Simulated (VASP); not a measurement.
# ZrO2: O into a neighbouring O vacancy, part 5 of 7

How hard is this move in ZrO2: O into a neighbouring O vacancy? Both ends are relaxed first, then a band of images between them. The start is a cell from a database of measured crystal structures.

VASP 6.6.1; PBEsol; plane waves and PAW (Zr_sv, O).

So far. Step 2 (Relax the host): The run ended after 8 ionic steps, 0.014 eV below its first step, once forces and stress met EDIFFG = -0.03. Step 3 (Relax the start): The run ended after 26 ionic steps, 2.716 eV below its first step, once the forces on the free atoms met EDIFFG = -0.05.

### Step 4. Relax the end (continued)

Parts of OUTCAR (step 4):

```text
NELECT = 376

 ion  position               nearest neighbor table
   1  0.583  0.496  0.370-  23 2.05  41 2.08  36 2.12  32 2.13  28 2.18  44 2.27  13 3.38  12 3.39
                            14 3.40   7 3.41   5 3.42   9 3.47  10 3.53
   2  0.082  0.994  0.367-  17 2.06  22 2.09  33 2.14  29 2.15  37 2.16  40 2.23  45 2.28  11 3.34
                            14 3.42   8 3.42   6 3.43  13 3.43  10 3.46   9 3.56
   3  0.082  0.492  0.868-  21 2.02  18 2.09  30 2.14  38 2.16  34 2.16  43 2.23  46 2.26  10 3.34
                            15 3.42  16 3.42   5 3.45   7 3.45  11 3.46  12 3.54
   4  0.580  0.993  0.867-  20 2.06  19 2.06  39 2.14  31 2.17  35 2.18  42 2.25  47 2.27   9 3.33
                            15 3.39   6 3.41  16 3.41  12 3.44   8 3.44  11 3.56
   5  0.876  0.758  0.838-  20 2.07  17 2.08  25 2.10  32 2.11  38 2.15  43 2.24  44 2.29  13 3.33
                            10 3.39   9 3.41   1 3.42  16 3.44   3 3.45  15 3.56
   6  0.370  0.249  0.837-  41 2.08  21 2.09  39 2.10  33 2.16  45 2.18  24 2.20  42 2.25  14 3.38
                            10 3.39   4 3.41   9 3.43   2 3.43  15 3.43  16 3.53
   7  0.375  0.756  0.341-  19 2.04  22 2.06  36 2.16  27 2.18  34 2.18  46 2.26  15 3.37   1 3.41
                            12 3.42  11 3.42   3 3.45  14 3.46  13 3.53
   8  0.875  0.257  0.339-  18 2.06  23 2.10  26 2.14  37 2.15  35 2.15  40 2.22  47 2.24  16 3.31
                            11 3.41   2 3.42  12 3.43   4 3.44  13 3.50  14 3.56
   9  0.421  0.508  0.638-  24 2.01  31 2.08  44 2.14  20 2.16  40 2.20  33 2.23  36 2.29   4 3.33
                            15 3.41   5 3.41   6 3.43   1 3.47  13 3.49   2 3.56
  10  0.916  0.005  0.632-  25 2.06  30 2.06  45 2.10  21 2.17  37 2.25  32 2.25   3 3.34   5 3.39
                             6 3.39  14 3.43  16 3.46   2 3.46   1 3.53
  11  0.917  0.507  0.133-  26 2.04  29 2.07  22 2.12  46 2.14  42 2.17  38 2.27  35 2.28   2 3.34
                            15 3.40   8 3.41   7 3.42   3 3.46  13 3.47   4 3.56
  12  0.417  0.002  0.131-  27 2.04  28 2.10  47 2.13  43 2.14  23 2.17  34 2.20  39 2.28   1 3.39
                            14 3.41   7 3.42   8 3.43   4 3.44  16 3.45   3 3.54
  13  0.130  0.244  0.160-  28 2.01  25 2.07  46 2.13  17 2.14  40 2.20  36 2.21  35 2.26   5 3.33
                             1 3.38   2 3.43  11 3.47   9 3.49   8 3.50   7 3.53
  14  0.625  0.742  0.161-  29 2.05  24 2.07  41 2.14  47 2.15  37 2.24  34 2.25   6 3.38   1 3.40
                            12 3.41   2 3.42  10 3.43   7 3.46   8 3.56
  15  0.626  0.247  0.667-  30 2.08  42 2.09  27 2.12  44 2.12  19 2.16  38 2.22  33 2.26   7 3.37
                             4 3.39  11 3.40   9 3.41   3 3.42   6 3.43   5 3.56
  16  0.124  0.738  0.658-  31 2.02  26 2.06  18 2.09  43 2.18  45 2.20  39 2.26  32 2.26   8 3.31
                             4 3.41   3 3.42   5 3.44  12 3.45  10 3.46   6 3.53
  17  0.008  0.960  0.118-   2 2.06   5 2.08  13 2.14
  18  0.001  0.458  0.615-   8 2.06   3 2.09  16 2.09
  19  0.509  0.954  0.617-   7 2.04   4 2.06  15 2.16
  20  0.663  0.799  0.800-   4 2.06   5 2.07   9 2.16
  21  0.160  0.298  0.802-   3 2.02   6 2.09  10 2.17
  22  0.159  0.789  0.298-   7 2.06   2 2.09  11 2.12
  23  0.659  0.296  0.302-   1 2.05   8 2.10  12 2.17
[...]
46  0.115  0.462  0.104-  13 2.13  11 2.14   7 2.26   3 2.26
  47  0.619  0.964  0.106-  12 2.13  14 2.15   8 2.24   4 2.27

 Found      8 irreducible k-points:

 E-fermi :   5.9605

 k-point     1 :       0.0000    0.0000    0.0000
  band No.  band energies     occupation
    ...
    184       5.1320      2.00000
    185       5.2265      2.00000
    186       5.2572      2.00000
    187       5.4340      2.00000
    188       5.6712      2.00000
    189       8.7916      0.00000
    190       9.4979      0.00000
    191       9.5808      0.00000
    192       9.7459      0.00000
    193       9.7813      0.00000
    ...

 k-point     2 :       0.5000    0.0000   -0.0000
  band No.  band energies     occupation
    ...
    184       5.2239      2.00000
    185       5.2750      2.00000
    186       5.3155      2.00000
    187       5.3410      2.00000
    188       5.4088      2.00000
    189       8.9004      0.00000
    190       9.5118      0.00000
    191       9.5805      0.00000
    192       9.8540      0.00000
    193       9.9085      0.00000
    ...

  Total      -35.8019296    -38.7935869    -38.9582056     -1.0263231      2.9156624      1.0547380
  in kB     -102.4414926   -111.0016411   -111.4726712     -2.9366592      8.3427013      3.0179640
  external PRESSURE =    -108.3052683 kB  Pullay stress =       0.0000000 kB

 POSITION                                       TOTAL-FORCE (eV/Angst)
 -----------------------------------------------------------------------------------
      0.70663      2.46755      3.57749         0.015052      0.009341     -0.015464
      5.96803     -2.85011      3.66597         0.020119      0.002861      0.015959
      6.84912      2.35958     -1.54508        -0.005109      0.007766     -0.020732
      5.93675      2.38829      3.68754        -0.001956      0.010382      0.018977
      3.05537      4.96120      4.12676        -0.006984      0.008189     -0.016145
      3.86463      5.02981     -1.10236        -0.001827      0.005334      0.013920
      3.11663     -0.32681      4.05210         0.006833     -0.003641     -0.025022
     -2.12724      5.00433      4.12809         0.006396     -0.000549     -0.001114
      3.41383      2.79759      1.53062        -0.009922     -0.015535     -0.006294
     -1.58704      8.15133      1.67438         0.004338     -0.025649     -0.003793
     -2.54655      2.80673      6.72413        -0.028172     -0.015482     -0.005414
      2.54893     -2.37940      6.69583         0.021621     -0.012651      0.019795
      1.25722      0.22021      1.08850         0.004844     -0.009505      0.007071
      0.22317      0.12672      6.39805         0.005113      0.012187     -0.013452
      1.22982      5.43271      1.08114         0.010223      0.007352      0.034928
      6.33054      0.23037      1.07392         0.003854      0.012561     -0.005677
     -1.21290      0.83675      9.62027         0.007368      0.007446     -0.023010
      5.62355      0.85849     -0.85631        -0.004017     -0.011382      0.025601
      4.71141      0.90323      4.41506         0.003888      0.011484     -0.002359
      4.22187      3.47711      3.38928        -0.009250      0.002025      0.029562
      5.14687      3.57078     -1.78635        -0.019562     -0.025042      0.009037
      4.25792     -1.75311      3.37242        -0.004960      0.008371      0.004688
     -0.96983      3.50206      3.36850         0.004262     -0.011383     -0.018258
      4.56487      4.34870      0.82307         0.001533      0.000905      0.002757
      5.52606      4.40335     -4.42612        -0.002782     -0.000121      0.015348
     -1.33946      4.30832      6.01021         0.019668      0.001255     -0.017218
     -0.51107      4.36784      0.78623        -0.020129      0.026203      0.008979
      0.04575      1.77141      1.71486        -0.002814      0.028792     -0.010307
     -0.83892      1.71199      7.05618         0.011560      0.001196     -0.010542
      0.03103      6.94652      1.81484        -0.002633      0.022479      0.016247
      5.17148      1.71472      1.77800         0.016743     -0.019848     -0.009398
      1.57091      3.56562      5.15240         0.000620     -0.011607     -0.001080
      2.31941      3.87117     -0.12863         0.009579     -0.006498     -0.017206
      1.48196     -1.28887      5.11287        -0.023052      0.001725      0.000565
     -3.68098      3.87021      5.12922         0.005097     -0.004976     -0.020729
      2.35072      1.26915      2.81179         0.001949     -0.013066      0.013978
     -2.72284      6.47922      2.60013         0.005468      0.002059     -0.006775
      2.37986      6.46392      2.70782         0.002409     -0.005540      0.006505
[...]
-----------------------------------------------------------------------------------
    total drift:                                0.003344     -0.001750      0.000047

  FREE ENERGIE OF THE ION-ELECTRON SYSTEM (eV)
  ---------------------------------------------------
  free  energy   TOTEN  =      -486.7611347145 eV

  energy  without entropy=     -486.7611347145  energy(sigma->0) =     -486.76113471

 total charge
# of ion       s       p       d       tot
------------------------------------------
    1        2.198   6.074   1.447   9.719
    2        2.181   6.058   1.390   9.629
    3        2.179   6.057   1.390   9.626
    4        2.183   6.062   1.396   9.640
    5        2.179   6.054   1.380   9.613
    6        2.175   6.053   1.370   9.599
    7        2.193   6.054   1.499   9.746
    8        2.181   6.058   1.378   9.617
    9        2.181   6.060   1.383   9.623
   10        2.196   6.064   1.470   9.730
   11        2.183   6.062   1.403   9.648
   12        2.182   6.061   1.399   9.642
   13        2.181   6.057   1.393   9.631
   14        2.197   6.061   1.479   9.738
   15        2.181   6.059   1.382   9.621
   16        2.181   6.051   1.407   9.639
   17        1.588   3.515   0.000   5.103
   18        1.587   3.516   0.000   5.103
   19        1.588   3.521   0.000   5.109
   20        1.589   3.531   0.000   5.120
   21        1.591   3.522   0.000   5.113
   22        1.592   3.538   0.000   5.130
   23        1.592   3.543   0.000   5.135
   24        1.593   3.538   0.000   5.131
   25        1.590   3.538   0.000   5.128
   26        1.588   3.522   0.000   5.110
   27        1.588   3.518   0.000   5.107
   28        1.589   3.522   0.000   5.111
   29        1.589   3.533   0.000   5.123
   30        1.589   3.521   0.000   5.110
   31        1.588   3.520   0.000   5.108
   32        1.581   3.486   0.000   5.067
   33        1.581   3.507   0.000   5.088
   34        1.581   3.504   0.000   5.085
   35        1.581   3.519   0.000   5.101
   36        1.579   3.501   0.000   5.081
   37        1.579   3.498   0.000   5.077
[...]
--------------------------------------------------
tot         84.095 206.051  22.567 312.712

[... 6 parts as in an earlier step ...]

[... 5 further parts left out ...]
```

Relaxation path:

```tsv
step	energy less that of the first step (eV)	largest force (eV/Å)
1	0.0000	4.8180
2	-1.7762	2.8157
3	-1.9260	1.9834
4	-2.5079	0.7924
5	-2.5619	0.8727
6	-2.7247	0.5111
7	-2.7247	0.5072
8	-2.7938	0.2960
9	-2.7977	0.3079
10	-2.8245	0.1759
11	-2.8259	0.2285
12	-2.8406	0.1424
13	-2.8409	0.1787
14	-2.8489	0.1115
15	-2.8489	0.1181
16	-2.8535	0.0726
17	-2.8536	0.0872
18	-2.8558	0.0534
19	-2.8558	0.0643
20	-2.8571	0.0371
```

The atoms that moved most (Å):

```tsv
atom	dx	dy	dz	length
O32	0.105	-0.309	0.062	0.332
O41	0.218	0.042	0.106	0.246
Zr10	0.099	0.115	0.150	0.213
Zr14	-0.161	-0.102	0.086	0.209
Zr1	-0.130	0.090	-0.134	0.207
Zr7	0.089	-0.119	-0.067	0.163
O37	0.028	0.013	-0.137	0.140
O21	0.021	0.113	0.033	0.119
```

This step gave:

| Property | Result |
| --- | --- |
| electronic cycles | 224 |
| free energy (TOTEN) | -486.7611 eV |
| Fermi energy | 5.960 eV |
| gap on the k-mesh | 3.120 eV |
| least direct gap on the k-mesh | 3.120 eV |

The run ended after 20 ionic steps, 2.857 eV below its first step, once the forces on the free atoms met EDIFFG = -0.05.

Measured cost of this study's runs, whether or not they are used above (VASP, PBEsol), all on 6 MPI ranks of Intel Xeon 6975P-C (Granite Rapids), shared host:

| run | formula | atoms | charge | k-mesh | cutoff | runs | wall time |
| --- | --- | --- | --- | --- | --- | --- | --- |
| cell relaxation | ZrO2 | 12 | 0 | 3×3×3 | 520 eV | 1 | 32 s |
| relaxation of atoms | Zr16O31 | 47 | +2 | 2×2×2 | 400 eV | 2 | 23 to 25 min each |
| nudged elastic band | Zr16O31 | 47 | +2 | 2×2×2 | 400 eV | 1 | 28 min |

[end of part 5 of 7]

[Lines on the potential files, build, host, timing and source positions are cut from VASP's logs without a mark.]

[Logs are printed without paths, hosts, clocks, repeated set-up lines and the standing remarks that a program may print on its own settings, such as how far it seeks lower states.]

[Hosts, paths, dates, database ids (printed as entryN), source tags and the programs' standing remarks are cut or masked in the printed files.]

[Runs that stopped without an error message from VASP are left out.]
